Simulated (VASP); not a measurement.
Set up this calculation in VASP 6.6.1, as the native input.

```
Task                   : single point
Functional             : r2SCAN
Dispersion             : D3(BJ)
Potentials or basis    : VASP PAW PBE potentials, release 64 (La, B, Rh_pv)
Cutoff                 : 520 eV
k mesh                 : 6 × 6 × 6
Occupations            : fermi-dirac, width 0.1 eV
Spin                   : no spin polarisation
Dipole correction      : no
Further INCAR settings : ALGO = Normal; EDIFF = 1e-07; NBANDS = 38
```

Crystal: LaBRh3.

```
La B Rh
1.0
     4.12572    0.00000    0.00000
     0.00000    4.12572    0.00000
     0.00000    0.00000    4.12572
La B Rh
1 1 3
Cartesian
  0.0000 0.0000 0.0000
  2.0629 2.0629 2.0629
  0.0000 2.0629 2.0629
  2.0629 0.0000 2.0629
  2.0629 2.0629 0.0000
```

These files were run (other wordings do the same):

POSCAR

```
LaBRh3
1.0
    4.1257218008      0.0000000000      0.0000000000
    0.0000000000      4.1257218008      0.0000000000
    0.0000000000      0.0000000000      4.1257218008
La B Rh
1 1 3
Direct
    0.0000000000      0.0000000000      0.0000000000
    0.5000000000      0.5000000000      0.5000000000
    0.0000000000      0.5000000000      0.5000000000
    0.5000000000      0.0000000000      0.5000000000
    0.5000000000      0.5000000000      0.0000000000
```

INCAR.step1

```
SYSTEM = LaBRh3
PREC     = Accurate       ! precision mode
ENCUT    = 520            ! plane-wave cutoff, eV
ISMEAR   = -1             ! smearing method
SIGMA    = 0.1            ! smearing width, eV
LREAL    = .FALSE.        ! projectors in reciprocal space
LASPH    = .TRUE.         ! aspherical terms in the spheres
NELM     = 100            ! most SCF steps
NBANDS   = 38             ! bands
GGA      = PE             ! functional
ALGO     = Normal         ! electronic algorithm
EDIFF    = 1E-4           ! SCF threshold, eV
LWAVE    = .TRUE.         ! write WAVECAR
LCHARG   = .FALSE.        ! write CHGCAR
```

INCAR.step2

```
SYSTEM = LaBRh3
PREC     = Accurate       ! precision mode
ENCUT    = 520            ! plane-wave cutoff, eV
EDIFF    = 1E-7           ! SCF threshold, eV
ISMEAR   = -1             ! smearing method
SIGMA    = 0.1            ! smearing width, eV
LREAL    = .FALSE.        ! projectors in reciprocal space
LASPH    = .TRUE.         ! aspherical terms in the spheres
NELM     = 100            ! most SCF steps
ALGO     = Normal         ! electronic algorithm
ISIF     = 2              ! what is computed and relaxed
LWAVE    = .FALSE.        ! write WAVECAR
LCHARG   = .TRUE.         ! write CHGCAR
METAGGA  = R2SCAN         ! meta-GGA
LMIXTAU  = .TRUE.       
IVDW     = 12             ! dispersion correction
VDW_S6   = 1.0          
VDW_S8   = 0.78981345   
VDW_A1   = 0.49484001   
VDW_A2   = 5.73083694   
LELF     = .TRUE.         ! ELF
LVHAR    = .TRUE.       
NBANDS   = 38             ! bands
ISTART   = 1
```

KPOINTS

```
Automatic mesh
0
G
  6 6 6
  0 0 0
```

Potentials or basis: VASP PAW PBE potentials, release 64 (La, B, Rh_pv).

Run with:

```bash
$ cat potpaw_PBE.64/La/POTCAR potpaw_PBE.64/B/POTCAR potpaw_PBE.64/Rh_pv/POTCAR > POTCAR
$ cp INCAR.step1 INCAR
$ mpirun -np 1 vasp_std > vasp.out
$ cp INCAR.step2 INCAR
$ mpirun -np 1 vasp_std > vasp.out
```

Results of the run:

The pressure is 18.2 GPa and the band gap on the k mesh is zero (an odd number of electrons rules out a gap without spin polarisation). The dispersion energy per atom is -0.269 eV.

Caveat: the cell stands under pressure; the PAW data sets were made with another functional, which shifts forces and pressure a little; spin-orbit coupling is left out, which moves the levels of the heavy elements.

It took 4.4 min on 1 thread of Intel(R) Xeon(R) Platinum 8259CL CPU @ 2.50GHz (Skylake/Cascade Lake), with other jobs on the host, peak memory 0.23 GiB.
